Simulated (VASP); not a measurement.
# LiPb (P4/mmm) in VASP: a series of runs

LiPb is run at these levels: PBEsol; tasks: single point.

Everything below comes from runs of VASP 6.6.1. Logs are shortened: lines on timing, memory, paths and dates and some standing lists are left out, and cuts for length are marked.

## Step 1: The cell of the first run

The structure is tetragonal, space group P4/mmm (No. 123). The conventional cell has a = 3.540 Å, b = 3.540 Å, c = 3.522 Å, α = 90.00°, β = 90.00°, γ = 90.00°. Li (site symmetry 4/mmm) has 8 Pb at 3.06 Å and 6 Li at 3.52 to 3.54 Å within 4.0 Å. Within 4.0 Å of Pb (site symmetry 4/mmm) lie 8 Li at 3.06 Å and 6 Pb at 3.52 to 3.54 Å.

## Step 2: Single point, PBEsol (strain +0.0050 x Voigt [1, 1, 0, 0, 0, 0])

Input file INCAR:

```
ALGO = Fast
EDIFF = 1E-7
ENCUT = 520
GGA = PS
ISIF = 2
ISMEAR = 0
LASPH = True
LCHARG = False
LREAL = False
LWAVE = False
NBANDS = 16
NELM = 100
PREC = Accurate
SIGMA = 0.15
```

Input file KPOINTS:

```
k-points
0
Gamma
  14 14 14
```

Input file POSCAR:

```
LiPb
1.0
    3.5396100000      0.0000000000      0.0000000000
    0.0000000000      3.5396100000      0.0000000000
    0.0000000000      0.0000000000      3.5220000000
Li Pb
1 1
Direct
    0.5000000000      0.5000000000      0.5000000000
    0.0000000000      0.0000000000      0.0000000000
```

Potentials or basis: VASP PAW PBE potentials, release 64 (Li_sv, Pb_d).

On the command line:

```console
$ cat potpaw_PBE.64/Li_sv/POTCAR potpaw_PBE.64/Pb_d/POTCAR > POTCAR
$ mpirun -np 1 vasp_std > vasp.out
```

OUTCAR:

```text
EDIFF = 1E-7
   ENCUT = 520
   GGA = PS
   ISIF = 2
   ISMEAR = 0
   LASPH = True
   LREAL = False
   NELM = 100
   PREC = Accurate

 ion  position               nearest neighbor table
   1  0.500  0.500  0.500-   2 3.06   2 3.06   2 3.06   2 3.06   2 3.06   2 3.06   2 3.06   2 3.06

   2  0.000  0.000  0.000-   1 3.06   1 3.06   1 3.06   1 3.06   1 3.06   1 3.06   1 3.06   1 3.06

  LATTYP: Found a simple tetragonal cell.
 ALAT       =     3.5396100000
 C/A-ratio  =     0.9950248756

  Lattice vectors:

 A1 = (   3.5396100000,   0.0000000000,   0.0000000000)
 A2 = (   0.0000000000,   3.5396100000,   0.0000000000)
 A3 = (   0.0000000000,   0.0000000000,   3.5220000000)

Analysis of symmetry for initial positions (statically):
=====================================================================
 Subroutine PRICEL returns:
 Original cell was already a primitive cell.

 Routine SETGRP: Setting up the symmetry group for a
 simple tetragonal supercell.

 Subroutine GETGRP returns: Found 16 space group operations
 (whereof 16 operations were pure point group operations)
 out of a pool of 16 trial point group operations.

The static configuration has the point symmetry D_4h.

Analysis of symmetry for dynamics (positions and initial velocities):
=====================================================================
 Subroutine PRICEL returns:
 Original cell was already a primitive cell.

 Routine SETGRP: Setting up the symmetry group for a
 simple tetragonal supercell.

 Subroutine GETGRP returns: Found 16 space group operations
 (whereof 16 operations were pure point group operations)
 out of a pool of 16 trial point group operations.

The dynamic configuration has the point symmetry D_4h.

 Subroutine INISYM returns: Found 16 space group operations
 (whereof 16 operations are pure point group operations),
 and found     1 'primitive' translations

----------------------------------------------------------------------------------------

                                     Primitive cell

  volume of cell :      44.1266

  direct lattice vectors                    reciprocal lattice vectors
     3.539610000  0.000000000  0.000000000     0.282517000  0.000000000  0.000000000
     0.000000000  3.539610000  0.000000000     0.000000000  0.282517000  0.000000000
     0.000000000  0.000000000  3.522000000     0.000000000  0.000000000  0.283929585

  length of vectors
     3.539610000  3.539610000  3.522000000     0.282517000  0.282517000  0.283929585

  position of ions in fractional coordinates (direct lattice)
     0.500000000  0.500000000  0.500000000
     0.000000000  0.000000000  0.000000000

  ion indices of the primitive-cell ions
   primitive index   ion index
                 1           1
                 2           2

----------------------------------------------------------------------------------------

 KPOINTS: k-points

Automatic generation of k-mesh.
 Grid dimensions read from file:
 generate k-points for:   14   14   14

 Generating k-lattice:

  Cartesian coordinates                     Fractional coordinates (reciprocal lattice)
     0.020179786  0.000000000  0.000000000     0.071428571  0.000000000  0.000000000
     0.000000000  0.020179786  0.000000000     0.000000000  0.071428571  0.000000000
     0.000000000  0.000000000  0.020280685     0.000000000  0.000000000  0.071428571

  Length of vectors
     0.020179786  0.020179786  0.020280685

  Shift w.r.t. Gamma in fractional coordinates (k-lattice)
     0.000000000  0.000000000  0.000000000

 Subroutine IBZKPT returns following result:
 ===========================================

 Found    288 irreducible k-points:

 Following reciprocal coordinates:
            Coordinates               Weight
  0.000000  0.000000  0.000000      1.000000
  0.071429  0.000000  0.000000      4.000000
  0.142857  0.000000  0.000000      4.000000
  0.214286  0.000000  0.000000      4.000000
  0.285714  0.000000  0.000000      4.000000
  0.357143  0.000000  0.000000      4.000000
[... 16 lines left out ...]
  0.285714  0.214286  0.000000      8.000000
  0.357143  0.214286  0.000000      8.000000
 [... further k-points ...]
   k-points           NKPTS =    288   k-points in BZ     NKDIM =    288   number of bands    NBANDS=     16
   number of dos      NEDOS =    301   number of ions     NIONS =      2
   total plane-waves  NPLWV =  21952
   dimension x,y,z NGX =    28 NGY =   28 NGZ =   28
   dimension x,y,z NGXF=    56 NGYF=   56 NGZF=   56
   ions per type =               1   1
   NGX,Y,Z   is equivalent  to a cutoff of  13.15, 13.15, 13.22 a.u.
   NGXF,Y,Z  is equivalent  to a cutoff of  26.30, 26.30, 26.43 a.u.
 SYSTEM =  unknown system
   PREC   = accura    normal or accurate (medium, high low for compatibility)
   ISTART =      0    job   : 0-new  1-cont  2-samecut
   ICHARG =      2    charge: 1-file 2-atom 10-const
   ISPIN  =      1    spin polarized calculation?
   LNONCOLLINEAR =      F non collinear calculations
   LSORBIT =      F    spin-orbit coupling
   LASPH  =      T    aspherical Exc in radial PAW
   ENCUT  =  520.0 eV  38.22 Ry    6.18 a.u.   6.58  6.58  6.55*2*pi/ulx,y,z
   NELM   =    100;   NELMIN=  2; NELMDL= -5     # of ELM steps
   EDIFF  = 0.1E-06   stopping-criterion for ELM
   LREAL  =      F    real-space projection
   EDIFFG = 0.1E-05   stopping-criterion for IOM
   NSW    =      0    number of steps for IOM
   IBRION =     -1    ionic relax: 0-MD 1-quasi-New 2-CG
   NFREE  =      0    steps in history (QN), initial steepest desc. (CG)
   ISIF   =      2    stress and relaxation
   ISYM   =      2    0-nonsym 1-usesym 2-fastsym
   POTIM  = 0.5000    time-step for ionic-motion
   TEBEG  =    0.0;   TEEND  =   0.0 temperature during run
   PSTRESS=    0.0 pullay stress
   NELECT =      17.0000    total number of electrons
   NUPDOWN=      -1.0000    fix difference up-down
   EMIN   =  10.00;   EMAX   =-10.00  energy-range for DOS
   EFERMI =   0.00;   METHOD = LEGACY
   ISMEAR =     0;   SIGMA  =   0.15  broadening in eV -4-tet -1-fermi 0-gaus
   EFERMI_NEDOS =   21; number of points for ismear=-14 and -15
   IALGO  =     68    algorithm
   IMIX   =      4    mixing-type and parameters
     AMIX     =   0.40;   BMIX     =  1.00
     AMIX_MAG =   1.60;   BMIX_MAG =  1.00
  volume/ion in A,a.u.               =      22.06       148.89
  Fermi-wavevector in a.u.,A,eV,Ry     =   1.191218  2.251075 19.306657  1.418999
  Thomas-Fermi vector in A             =   2.327284
   LORBIT       =      0    0 simple, 1 ext, 2 COOP (PROOUT), +10 PAW based schemes
   GGA     = PS    functional components
   LHFCALC =     F    Hartree Fock is set to
   AEXX    =    0.0000 exact exchange contribution
   IVDW    =     0    specifies the selected vdW correction
   LEPSILON=     F    determine dielectric tensor
   LRPA    =     F    only Hartree local field effects (RPA)
 non-spin polarized calculation
 RMM-DIIS sequential band-by-band and
 Gauss-broadening in eV      SIGMA  =   0.15
  energy-cutoff  :      520.00
  volume of cell :       44.13
 maximum number of plane-waves:      1213
 NGX is ok and might be reduce to    28
   NGX = 13   NGY = 13   NGZ = 13

 number of electron      17.0000014 magnetization

 Free energy of the ion-electron system (eV)
  ---------------------------------------------------
  ext. energy  EPLUGINS =         0.00000000
  ---------------------------------------------------
  free energy    TOTEN  =        -6.56102236 eV

  energy without entropy =       -6.55350914  energy(sigma->0) =       -6.55726575

 E-fermi :   5.4290     XC(G=0):  -9.5848

 val. band max:        5.3924147270   @ k =   0.5000   0.2143   0.2857
 cond. band min:       5.4319386644   @ k =   0.2857   0.2143   0.0714
 fundamental gap:      0.0395239375
 Fermi energy:         5.4289718330

 k-point     1 :       0.0000    0.0000    0.0000
  band No.  band energies     occupation
      1     -40.5421      2.00000
      2     -11.3736      2.00000
      3     -11.3680      2.00000
      4     -11.1225      2.00000
      5     -11.1205      2.00000
      6     -11.1205      2.00000
[... 8 lines left out ...]
     15      18.2116      0.00000
     16      18.2556      0.00000

 k-point     2 :       0.0714    0.0000    0.0000
  band No.  band energies     occupation
      1     -40.5420      2.00000
      2     -11.3719      2.00000
      3     -11.3581      2.00000
      4     -11.1264      2.00000
      5     -11.1243      2.00000
      6     -11.1201      2.00000
[... 8 lines left out ...]
     15      17.9600      0.00000
     16      17.9925      0.00000

 k-point     3 :       0.1429    0.0000    0.0000
  band No.  band energies     occupation
      1     -40.5418      2.00000
      2     -11.3696      2.00000
      3     -11.3279      2.00000
      4     -11.1373      2.00000
      5     -11.1351      2.00000
      6     -11.1192      2.00000
[... 8 lines left out ...]
     15      17.1460      0.00000
     16      17.4800      0.00000

 k-point     4 :       0.2143    0.0000    0.0000
  band No.  band energies     occupation
      1     -40.5415      2.00000
      2     -11.3666      2.00000
      3     -11.2843      2.00000
      4     -11.1529      2.00000
      5     -11.1507      2.00000
      6     -11.1178      2.00000
[... 8 lines left out ...]
     15      16.0827      0.00000
     16      17.0295      0.00000
[... 324 lines left out ...]
 k-point    22 :       0.2143    0.2143    0.0000
  band No.  band energies     occupation
      1     -40.5410      2.00000
      2     -11.3250      2.00000
      3     -11.2322      2.00000
      4     -11.1869      2.00000
      5     -11.1485      2.00000
      6     -11.1463      2.00000
[... 8 lines left out ...]
     15      16.3049      0.00000
     16      16.4168      0.00000

 k-point    23 :       0.2857    0.2143    0.0000
  band No.  band energies     occupation
      1     -40.5407      2.00000
      2     -11.3148      2.00000
      3     -11.2062      2.00000
      4     -11.1889      2.00000
      5     -11.1643      2.00000
      6     -11.1455      2.00000
[... 8 lines left out ...]
     15      16.2434      0.00000
     16      17.9570      0.00000

 k-point    24 :       0.3571    0.2143    0.0000
  band No.  band energies     occupation
      1     -40.5405      2.00000
      2     -11.3087      2.00000
      3     -11.2236      2.00000
      4     -11.1794      2.00000
      5     -11.1471      2.00000
      6     -11.1439      2.00000
[... 8 lines left out ...]
     15      16.6671      0.00000
     16      18.9189      0.00000

 [... further k-points ...]

------------------------ aborting loop because EDIFF is reached ----------------------------------------

  FORCE on cell =-STRESS in cart. coord.  units (eV):
  Direction    XX          YY          ZZ          XY          YZ          ZX
  --------------------------------------------------------------------------------------
  -------------------------------------------------------------------------------------
  Total       -0.2172511     -0.2172511     -0.1707183      0.0000000     -0.0000000      0.0000000
  in kB       -7.8881004     -7.8881004     -6.1985559      0.0000000     -0.0000000      0.0000000
  external PRESSURE =      -7.3249189 kB  Pullay stress =       0.0000000 kB

 VOLUME and BASIS-vectors are now :
 -----------------------------------------------------------------------------
  energy-cutoff  :      520.00
  volume of cell :       44.13
      direct lattice vectors                 reciprocal lattice vectors
     3.539610000  0.000000000  0.000000000     0.282517000  0.000000000  0.000000000
     0.000000000  3.539610000  0.000000000     0.000000000  0.282517000  0.000000000
     0.000000000  0.000000000  3.522000000     0.000000000  0.000000000  0.283929585

 POSITION                                       TOTAL-FORCE (eV/Angst)
 -----------------------------------------------------------------------------------
      1.76981      1.76981      1.76100         0.000000      0.000000      0.000000
      0.00000      0.00000      0.00000         0.000000      0.000000      0.000000
 -----------------------------------------------------------------------------------
    total drift:                               -0.000000      0.000000      0.000000

  FREE ENERGIE OF THE ION-ELECTRON SYSTEM (eV)
  ---------------------------------------------------
  free  energy   TOTEN  =        -6.5610223554 eV

  energy  without entropy=       -6.5535091417  energy(sigma->0) =       -6.55726575
```

Run time: 3 min. Hardware: 1 thread of Intel Xeon Platinum 8488C (Sapphire Rapids), shared host; peak memory 0.3 GiB.

Results:

| Item | Value |
| --- | --- |
| Free energy | -6.5610 eV |
| Band gap on the k mesh | zero (an odd number of electrons rules out a gap without spin polarisation) |

Levels at points of the mesh, in eV from the Fermi level:
```csv
k point,band 5,band 6,band 7,band 8,band 9,band 10,band 11,band 12,band 13,band 14
"(0.00, 0.00, 0.00)",-16.55,-16.55,-10.51,2.26,2.26,2.37,5.50,6.44,6.51,12.78
"(0.50, 0.00, 0.00)",-16.58,-16.54,-9.00,-3.96,4.58,4.69,6.00,7.31,7.41,8.23
"(0.50, 0.50, 0.00)",-16.62,-16.43,-7.32,-2.77,-2.77,2.29,6.53,8.50,9.03,9.03
"(0.00, 0.00, 0.50)",-16.58,-16.54,-8.96,-3.96,4.61,4.61,5.95,7.34,7.34,8.21
"(0.50, 0.00, 0.50)",-16.62,-16.42,-7.28,-2.76,-2.74,2.32,6.46,8.42,8.93,8.95
"(0.50, 0.50, 0.50)",-16.42,-16.42,-5.73,-0.61,-0.57,-0.57,2.53,2.54,2.54,6.28
```

Caveat: the cell differs from its parent crystal (strain +0.0050 x Voigt [1, 1, 0, 0, 0, 0]); the cutoff is under 1.25 times the usual one of these potentials, so pressure, stress and relaxed cells hold a basis-set (Pulay) error; the PAW data sets were made with another functional, which shifts forces and pressure a little; spin-orbit coupling is left out, which moves the levels of the heavy elements.

## Step 3: Single point, PBEsol (strain +0.0100 x Voigt [1, 1, 0, 0, 0, 0])

Input file INCAR:

```
PREC = Accurate
ENCUT = 520
EDIFF = 1E-6
ISMEAR = 0
SIGMA = 0.15
LREAL = F
LASPH = T
NELM = 60
ALGO = Fast
ISIF = 2
LWAVE = F
LCHARG = T
GGA = PS
LELF = T
LVHAR = T
NBANDS = 16
```

Input file KPOINTS:

```
Automatic mesh
0
Gamma
  14 14 14
```

Input file POSCAR:

```
LiPb
1.0
    3.5572200000      0.0000000000      0.0000000000
    0.0000000000      3.5572200000      0.0000000000
    0.0000000000      0.0000000000      3.5220000000
Li Pb
1 1
Direct
    0.5000000000      0.5000000000      0.5000000000
    0.0000000000      0.0000000000      0.0000000000
```

Potentials or basis: VASP PAW PBE potentials, release 64 (Li_sv, Pb_d).

On the command line:

```console
$ cat potpaw_PBE.64/Li_sv/POTCAR potpaw_PBE.64/Pb_d/POTCAR > POTCAR
$ mpirun -np 1 vasp_std > vasp.out
```

It took 2.4 min on 1 thread of Intel Xeon Platinum 8488C (Sapphire Rapids), shared host; peak memory 0.3 GiB.

The run converged. Its results:

```yaml
Free_energy: -6.5587 eV
Band_gap_on_the_k_mesh: zero (an odd number of electrons rules out a gap without spin polarisation)
```

Levels at points of the mesh, in eV from the Fermi level:
```csv
k point,band 5,band 6,band 7,band 8,band 9,band 10,band 11,band 12,band 13,band 14
"(0.00, 0.00, 0.00)",-16.54,-16.54,-10.46,2.22,2.22,2.44,5.41,6.39,6.53,12.67
"(0.50, 0.00, 0.00)",-16.57,-16.54,-8.99,-3.92,4.49,4.71,5.95,7.24,7.44,8.22
"(0.50, 0.50, 0.00)",-16.61,-16.43,-7.35,-2.74,-2.74,2.27,6.51,8.52,9.05,9.05
"(0.00, 0.00, 0.50)",-16.56,-16.54,-8.91,-3.92,4.56,4.56,5.86,7.29,7.29,8.18
"(0.50, 0.00, 0.50)",-16.61,-16.42,-7.27,-2.73,-2.68,2.31,6.36,8.38,8.86,8.89
"(0.50, 0.50, 0.50)",-16.42,-16.41,-5.76,-0.62,-0.54,-0.54,2.53,2.55,2.55,6.25
```

Caveat: the cell differs from its parent crystal (strain +0.0100 x Voigt [1, 1, 0, 0, 0, 0]); the cutoff is under 1.25 times the usual one of these potentials, so pressure, stress and relaxed cells hold a basis-set (Pulay) error; the PAW data sets were made with another functional, which shifts forces and pressure a little; spin-orbit coupling is left out, which moves the levels of the heavy elements.

The gap in the log of VASP goes by the Fermi energy; the results here count the filled bands.